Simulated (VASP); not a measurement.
## CaSe (rock salt): computed properties

Method: r2SCAN meta-GGA, VASP's PBE PAW potentials (set 64) (plane waves; VASP).

```json
{
 "space_group": "Fm-3m (225)",
 "cell": "a = 5.9423 Å, b = 5.9423 Å, c = 5.9423 Å, α = 90.00°, β = 90.00°, γ = 90.00°",
 "volume_per_atom": "26.23 Å³/atom",
 "band gap (over mesh and band path)": "2.53 eV",
 "smallest direct gap (over mesh and band path)": "3.46 eV",
 "band_edge_character_without_spin_orbit_coupling": "indirect, Γ to X",
 "band_gap_with_spin_orbit_coupling": "2.39 eV",
 "density": "3.77 g/cm³",
 "mean ε∞ (independent particles)": "5.27"
}
```

```cif
data_CaSe
_chemical_formula_sum 'Ca1 Se1'
_space_group_name_H-M_alt 'P 1'
_space_group_IT_number 1
_cell_length_a 4.20182
_cell_length_b 4.20182
_cell_length_c 4.20182
_cell_angle_alpha 60.000
_cell_angle_beta 60.000
_cell_angle_gamma 60.000
loop_
_space_group_symop_operation_xyz
  'x, y, z'
loop_
_atom_site_label
_atom_site_type_symbol
_atom_site_fract_x
_atom_site_fract_y
_atom_site_fract_z
_atom_site_occupancy
Ca1 Ca 0.00000 0.00000 0.00000 1
Se1 Se 0.50000 0.50000 0.50000 1
```

Measured: gap 3.85 eV (computed value off by -1.32 eV), as given by Abedi et al., (2022), arXiv:2211.14644; a 5.916 Å (computed value off by +0.4 %), as given by M J Lucero et al., Journal of Physics Condensed Matter (2012), arXiv:1111.4515. The calculation is for a static lattice, while the measured a holds thermal and zero-point effects, which are part of the difference.

The compound is CaSe in the rock salt structure. It was relaxed first. Symmetry was kept, so distortions that lower it aren't found.
